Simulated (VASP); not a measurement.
# LaGa3Cu (I4mm) in VASP: single point with PBEsol

Aim: the single point of LaGa3Cu with PBEsol.

Everything below comes from runs of VASP 6.6.1. Logs are shortened: lines on timing, memory, paths and dates and some standing lists are left out, and cuts for length are marked.

### Step 1. The cell of the first run

Symmetry: I4mm, No. 107, tetragonal system. The conventional cell has a = 4.298 Å, b = 4.298 Å, c = 10.483 Å, α = 90.00°, β = 90.00°, γ = 90.00°. Within 4.3 Å of La (site symmetry 4mm) lie 5 Cu at 3.26 to 4.05 Å and 13 Ga at 3.28 to 4.01 Å and 4 La at 4.30 Å. Within 3.4 Å of Ga (site symmetry 2mm) lie 6 Ga at 2.55 to 3.04 Å and 2 Cu at 2.59 Å and 4 La at 3.38 to 3.40 Å. Within 3.3 Å of Ga (site symmetry 4mm) lie 1 Cu at 2.42 Å and 4 Ga at 2.55 Å and 4 La at 3.28 Å. Cu (site symmetry 4mm) has 5 Ga at 2.42 to 2.59 Å and 4 La at 3.26 Å within 3.3 Å.

### Step 2. Single point, PBEsol

INCAR

```
ALGO     = All            # electronic algorithm
EDIFF    = 1E-6           # SCF threshold, eV
ENCUT    = 590            # plane-wave cutoff, eV
GGA      = PS             # functional
GGA_COMPAT= F            
ISEARCH  = 1            
ISIF     = 2              # what is computed and relaxed
ISMEAR   = 0              # smearing method
KPAR     = 4            
LASPH    = T              # aspherical terms in the spheres
LCHARG   = F              # write CHGCAR
LMAXMIX  = 6              # l up to which the mixer works
LREAL    = F              # projectors in reciprocal space
LWAVE    = F              # write WAVECAR
NBANDS   = 38             # bands
NELM     = 300            # most SCF steps
PREC     = Accurate       # precision mode
SIGMA    = 0.1            # smearing width, eV
```

KPOINTS

```
k-points
0
Gamma
  6 6 6
```

POSCAR

```
LaGa3Cu
1.0
   -2.1489659600      2.1489659600      5.2414562600
    2.1489659600     -2.1489659600      5.2414562600
    2.1489659600      2.1489659600     -5.2414562600
La Ga Cu
1 3 1
Direct
    0.1336000000      0.1336000000      0.0000000000
    0.8827000000      0.3827000000      0.5000000000
    0.3827000000      0.8827000000      0.5000000000
    0.7515000000      0.7515000000      0.0000000000
    0.5204000000      0.5204000000      0.0000000000
```

Potentials or basis: VASP PAW PBE potentials, release 64 (La, Ga_d, Cu).

Run with:

```sh
> cat potpaw_PBE.64/La/POTCAR potpaw_PBE.64/Ga_d/POTCAR potpaw_PBE.64/Cu/POTCAR > POTCAR
> mpirun -np 4 vasp_std > vasp.out
```

OUTCAR:

```text
EDIFF = 1E-6
   ENCUT = 590
   GGA = PS
   ISIF = 2
   ISMEAR = 0
   LASPH = T
   LREAL = F
   NELM = 300
   PREC = Accurate

 ion  position               nearest neighbor table
   1  0.134  0.134  0.000-   4 3.28   4 3.28   4 3.28   4 3.28
   2  0.883  0.383  0.500-   4 2.55   4 2.55   5 2.59   5 2.59
   3  0.383  0.883  0.500-   4 2.55   4 2.55   5 2.59   5 2.59
   4  0.752  0.752  0.000-   5 2.42   2 2.55   3 2.55   2 2.55   3 2.55   1 3.28   1 3.28   1 3.28
                             1 3.28
   5  0.520  0.520  0.000-   4 2.42   3 2.59   2 2.59   3 2.59   2 2.59

  LATTYP: Found a body centered tetragonal cell.
 ALAT       =     4.2979319200
 C/A-ratio  =     2.4390596955

  Lattice vectors:

 A1 = (  -2.1489659600,   2.1489659600,   5.2414562600)
 A2 = (   2.1489659600,  -2.1489659600,   5.2414562600)
 A3 = (   2.1489659600,   2.1489659600,  -5.2414562600)

Analysis of symmetry for initial positions (statically):
=====================================================================
 Subroutine PRICEL returns:
 Original cell was already a primitive cell.

 Routine SETGRP: Setting up the symmetry group for a
 body centered tetragonal supercell.

 Subroutine GETGRP returns: Found  8 space group operations
 (whereof  8 operations were pure point group operations)
 out of a pool of 16 trial point group operations.

The static configuration has the point symmetry C_4v.

Analysis of symmetry for dynamics (positions and initial velocities):
=====================================================================
 Subroutine PRICEL returns:
 Original cell was already a primitive cell.

 Routine SETGRP: Setting up the symmetry group for a
 body centered tetragonal supercell.

 Subroutine GETGRP returns: Found  8 space group operations
 (whereof  8 operations were pure point group operations)
 out of a pool of 16 trial point group operations.

The dynamic configuration has the point symmetry C_4v.

 Subroutine INISYM returns: Found  8 space group operations
 (whereof  8 operations are pure point group operations),
 and found     1 'primitive' translations

----------------------------------------------------------------------------------------

                                     Primitive cell

  volume of cell :      96.8213

  direct lattice vectors                    reciprocal lattice vectors
    -2.148965960  2.148965960  5.241456260     0.000000000  0.232670042  0.095393336
     2.148965960 -2.148965960  5.241456260     0.232670042  0.000000000  0.095393336
     2.148965960  2.148965960 -5.241456260     0.232670042  0.232670042  0.000000000

  length of vectors
     6.058793042  6.058793042  6.058793042     0.251466175  0.251466175  0.329045129

  position of ions in fractional coordinates (direct lattice)
     0.133600000  0.133600000  0.000000000
     0.882700000  0.382700000  0.500000000
     0.382700000  0.882700000  0.500000000
     0.751500000  0.751500000  0.000000000
     0.520400000  0.520400000  0.000000000

  ion indices of the primitive-cell ions
   primitive index   ion index
                 1           1
                 2           2
                 3           3
                 4           4
                 5           5

----------------------------------------------------------------------------------------

 KPOINTS: k-points

Automatic generation of k-mesh.
 Grid dimensions read from file:
 generate k-points for:    6    6    6

 Generating k-lattice:

  Cartesian coordinates                     Fractional coordinates (reciprocal lattice)
     0.000000000  0.038778340  0.015898889     0.166666667  0.000000000 -0.000000000
     0.038778340  0.000000000  0.015898889     0.000000000  0.166666667 -0.000000000
     0.038778340  0.038778340  0.000000000     0.000000000  0.000000000  0.166666667

  Length of vectors
     0.041911029  0.041911029  0.054840855

  Shift w.r.t. Gamma in fractional coordinates (k-lattice)
     0.000000000  0.000000000  0.000000000

 Subroutine IBZKPT returns following result:
 ===========================================

 Found     30 irreducible k-points:

 Following reciprocal coordinates:
            Coordinates               Weight
  0.000000  0.000000  0.000000      1.000000
  0.166667 -0.000000  0.000000      8.000000
  0.333333  0.000000  0.000000      8.000000
  0.500000 -0.000000  0.000000      4.000000
  0.166667  0.166667  0.000000      8.000000
  0.333333  0.166667  0.000000     16.000000
[... 16 lines left out ...]
 -0.333333 -0.333333  0.166667      8.000000
 -0.166667 -0.333333  0.166667      8.000000
 [... further k-points ...]
   k-points           NKPTS =     30   k-points in BZ     NKDIM =     30   number of bands    NBANDS=     38
   number of dos      NEDOS =    301   number of ions     NIONS =      5
   total plane-waves  NPLWV = 110592
   dimension x,y,z NGX =    48 NGY =   48 NGZ =   48
   dimension x,y,z NGXF=    96 NGYF=   96 NGZF=   96
   ions per type =               1   3   1
   NGX,Y,Z   is equivalent  to a cutoff of  13.17, 13.17, 13.17 a.u.
   NGXF,Y,Z  is equivalent  to a cutoff of  26.34, 26.34, 26.34 a.u.
 SYSTEM =  unknown system
   PREC   = accura    normal or accurate (medium, high low for compatibility)
   ISTART =      0    job   : 0-new  1-cont  2-samecut
   ICHARG =      2    charge: 1-file 2-atom 10-const
   ISPIN  =      1    spin polarized calculation?
   LNONCOLLINEAR =      F non collinear calculations
   LSORBIT =      F    spin-orbit coupling
   LASPH  =      T    aspherical Exc in radial PAW
   ENCUT  =  590.0 eV  43.36 Ry    6.59 a.u.  12.00 12.00 12.00*2*pi/ulx,y,z
   NELM   =    300;   NELMIN=  2; NELMDL= -5     # of ELM steps
   EDIFF  = 0.1E-05   stopping-criterion for ELM
   LREAL  =      F    real-space projection
   EDIFFG = 0.1E-04   stopping-criterion for IOM
   NSW    =      0    number of steps for IOM
   IBRION =     -1    ionic relax: 0-MD 1-quasi-New 2-CG
   NFREE  =      0    steps in history (QN), initial steepest desc. (CG)
   ISIF   =      2    stress and relaxation
   ISYM   =      2    0-nonsym 1-usesym 2-fastsym
   POTIM  = 0.5000    time-step for ionic-motion
   TEBEG  =    0.0;   TEEND  =   0.0 temperature during run
   PSTRESS=    0.0 pullay stress
   NELECT =      61.0000    total number of electrons
   NUPDOWN=      -1.0000    fix difference up-down
   EMIN   =  10.00;   EMAX   =-10.00  energy-range for DOS
   EFERMI =   0.00;   METHOD = LEGACY
   ISMEAR =     0;   SIGMA  =   0.10  broadening in eV -4-tet -1-fermi 0-gaus
   EFERMI_NEDOS =   21; number of points for ismear=-14 and -15
   IALGO  =     58    algorithm
   IMIX   =      4    mixing-type and parameters
     AMIX     =   0.40;   BMIX     =  1.00
     AMIX_MAG =   1.60;   BMIX_MAG =  1.00
  volume/ion in A,a.u.               =      19.36       130.68
  Fermi-wavevector in a.u.,A,eV,Ry     =   1.403442  2.652121 26.798703  1.969649
  Thomas-Fermi vector in A             =   2.526103
   LORBIT       =      0    0 simple, 1 ext, 2 COOP (PROOUT), +10 PAW based schemes
   GGA     = PS    functional components
   LHFCALC =     F    Hartree Fock is set to
   AEXX    =    0.0000 exact exchange contribution
   IVDW    =     0    specifies the selected vdW correction
   LEPSILON=     F    determine dielectric tensor
   LRPA    =     F    only Hartree local field effects (RPA)
 non-spin polarized calculation
 Gauss-broadening in eV      SIGMA  =   0.10
  energy-cutoff  :      590.00
  volume of cell :       96.82
 maximum number of plane-waves:      3220
   NGX = 23   NGY = 23   NGZ = 23

 number of electron      61.0000004 magnetization

 Free energy of the ion-electron system (eV)
  ---------------------------------------------------
  ext. energy  EPLUGINS =         0.00000000
  ---------------------------------------------------
  free energy    TOTEN  =       -22.38831801 eV

  energy without entropy =      -22.37879972  energy(sigma->0) =      -22.38355887

 E-fermi :   7.0522     XC(G=0): -11.2383

 val. band max:        7.0466534467   @ k =  -0.1667   0.1667   0.1667
 cond. band min:       7.0786207082   @ k =  -0.3333   0.5000   0.1667
 fundamental gap:      0.0319672615
 Fermi energy:         7.0522309473

 k-point     1 :       0.0000    0.0000    0.0000
  band No.  band energies     occupation
      1     -25.5027      2.00000
      2      -9.3813      2.00000
      3      -9.1385      2.00000
      4      -9.1385      2.00000
      5      -7.8089      2.00000
      6      -7.7711      2.00000
[... 30 lines left out ...]
     37       9.2834      0.00000
     38       9.4588      0.00000

 k-point     2 :       0.1667   -0.0000    0.0000
  band No.  band energies     occupation
      1     -25.4991      2.00000
      2      -9.3767      2.00000
      3      -9.2165      2.00000
      4      -9.1353      2.00000
      5      -7.8038      2.00000
      6      -7.7959      2.00000
[... 30 lines left out ...]
     37       9.2748      0.00000
     38       9.4642      0.00000

 k-point     3 :       0.3333    0.0000    0.0000
  band No.  band energies     occupation
      1     -25.4918      2.00000
      2      -9.3783      2.00000
      3      -9.3514      2.00000
      4      -9.1285      2.00000
      5      -7.8144      2.00000
      6      -7.7867      2.00000
[... 30 lines left out ...]
     37       9.2484      0.00000
     38       9.4149      0.00000

 k-point     4 :       0.5000   -0.0000    0.0000
  band No.  band energies     occupation
      1     -25.4882      2.00000
      2      -9.4382      2.00000
      3      -9.3552      2.00000
      4      -9.1250      2.00000
      5      -7.7947      2.00000
      6      -7.7917      2.00000
[... 30 lines left out ...]
     37       9.2887      0.00000
     38       9.3607      0.00000
[... 703 lines left out ...]
      4      -9.1258      2.00000
      5      -7.8197      2.00000
      6      -7.7843      2.00000
[... 30 lines left out ...]
     37       9.2329      0.00000
     38       9.3255      0.00000

 k-point    23 :      -0.3333   -0.3333    0.1667
  band No.  band energies     occupation
      1     -25.4952      2.00000
      2      -9.4019      2.00000
      3      -9.2112      2.00000
      4      -9.1960      2.00000
      5      -7.8301      2.00000
      6      -7.7850      2.00000
[... 30 lines left out ...]
     37       9.1825      0.00000
     38       9.4559      0.00000

 k-point    24 :      -0.1667   -0.3333    0.1667
  band No.  band energies     occupation
      1     -25.4988      2.00000
      2      -9.4021      2.00000
      3      -9.2116      2.00000
      4      -9.1315      2.00000
      5      -7.8098      2.00000
      6      -7.7940      2.00000
[... 30 lines left out ...]
     37       9.2558      0.00000
     38       9.4095      0.00000

 [... further k-points ...]

------------------------ aborting loop because EDIFF is reached ----------------------------------------

  FORCE on cell =-STRESS in cart. coord.  units (eV):
  Direction    XX          YY          ZZ          XY          YZ          ZX
  --------------------------------------------------------------------------------------
  -------------------------------------------------------------------------------------
  Total       -1.6339641     -1.6339641     -1.8967992      0.0000000     -0.0000000      0.0000000
  in kB      -27.0384664    -27.0384664    -31.3878024      0.0000000     -0.0000000      0.0000000
  external PRESSURE =     -28.4882451 kB  Pullay stress =       0.0000000 kB

 VOLUME and BASIS-vectors are now :
 -----------------------------------------------------------------------------
  energy-cutoff  :      590.00
  volume of cell :       96.82
      direct lattice vectors                 reciprocal lattice vectors
    -2.148965960  2.148965960  5.241456260     0.000000000  0.232670042  0.095393336
     2.148965960 -2.148965960  5.241456260     0.232670042  0.000000000  0.095393336
     2.148965960  2.148965960 -5.241456260     0.232670042  0.232670042  0.000000000

 POSITION                                       TOTAL-FORCE (eV/Angst)
 -----------------------------------------------------------------------------------
      0.00000      0.00000      1.40052         0.000000      0.000000     -0.167008
      0.00000      2.14897      4.01181         0.000000      0.000000      0.864519
      2.14897      0.00000      4.01181        -0.000000     -0.000000      0.864519
      0.00000      0.00000      7.87791        -0.000000     -0.000000     -0.957561
      0.00000      0.00000      5.45531        -0.000000     -0.000000     -0.604469
 -----------------------------------------------------------------------------------
    total drift:                               -0.000001     -0.000001      0.000137

  FREE ENERGIE OF THE ION-ELECTRON SYSTEM (eV)
  ---------------------------------------------------
  free  energy   TOTEN  =       -22.3883180106 eV

  energy  without entropy=      -22.3787993768  energy(sigma->0) =      -22.38355869
```

It took 6.5 min on 4 MPI ranks of Intel Xeon Platinum 8259CL at 2.50GHz (Skylake/Cascade Lake), shared host; peak memory 0.54 GiB.

What came out:

```
Free energy            : -22.3883 eV
Pressure               : -2.8 GPa
Largest force          : 0.958 eV/Å
Band gap on the k mesh : zero (an odd number of electrons rules out a gap without spin polarisation)
```

Forces on the atoms (eV/Å):
```
La   0.000  0.000 -0.167
Ga   0.000  0.000  0.865
Ga   0.000  0.000  0.865
Ga   0.000  0.000 -0.958
Cu   0.000  0.000 -0.604
```

Stress tensor (GPa, compression positive):
```
-2.70  0.00  0.00
 0.00 -2.70  0.00
 0.00  0.00 -3.14
```

Levels at points of the mesh, in eV from the Fermi level:
```
           k point  band 26  band 27  band 28  band 29  band 30  band 31  band 32  band 33  band 34  band 35
(0.00, 0.00, 0.00)    -3.00    -2.65    -1.88    -1.69    -1.69     0.07     1.46     1.46     2.07     2.18
(0.50, 0.00, 0.00)    -2.95    -2.72    -2.55    -1.10     0.15     0.51     0.70     1.32     1.69     2.10
(0.50, 0.50, 0.00)    -2.94    -2.89    -2.79    -2.35    -1.72    -1.13     1.90     2.01     2.08     2.27
(0.50, 0.50, 0.50)    -2.99    -1.75    -1.66    -1.66     0.24     1.40     1.53     1.53     1.66     1.87
```

Caveat: the PAW data sets were made with another functional, which shifts forces and pressure a little; spin-orbit coupling is left out, which moves the levels of the heavy elements.

The gap in the log of VASP goes by the Fermi energy; the results here count the filled bands.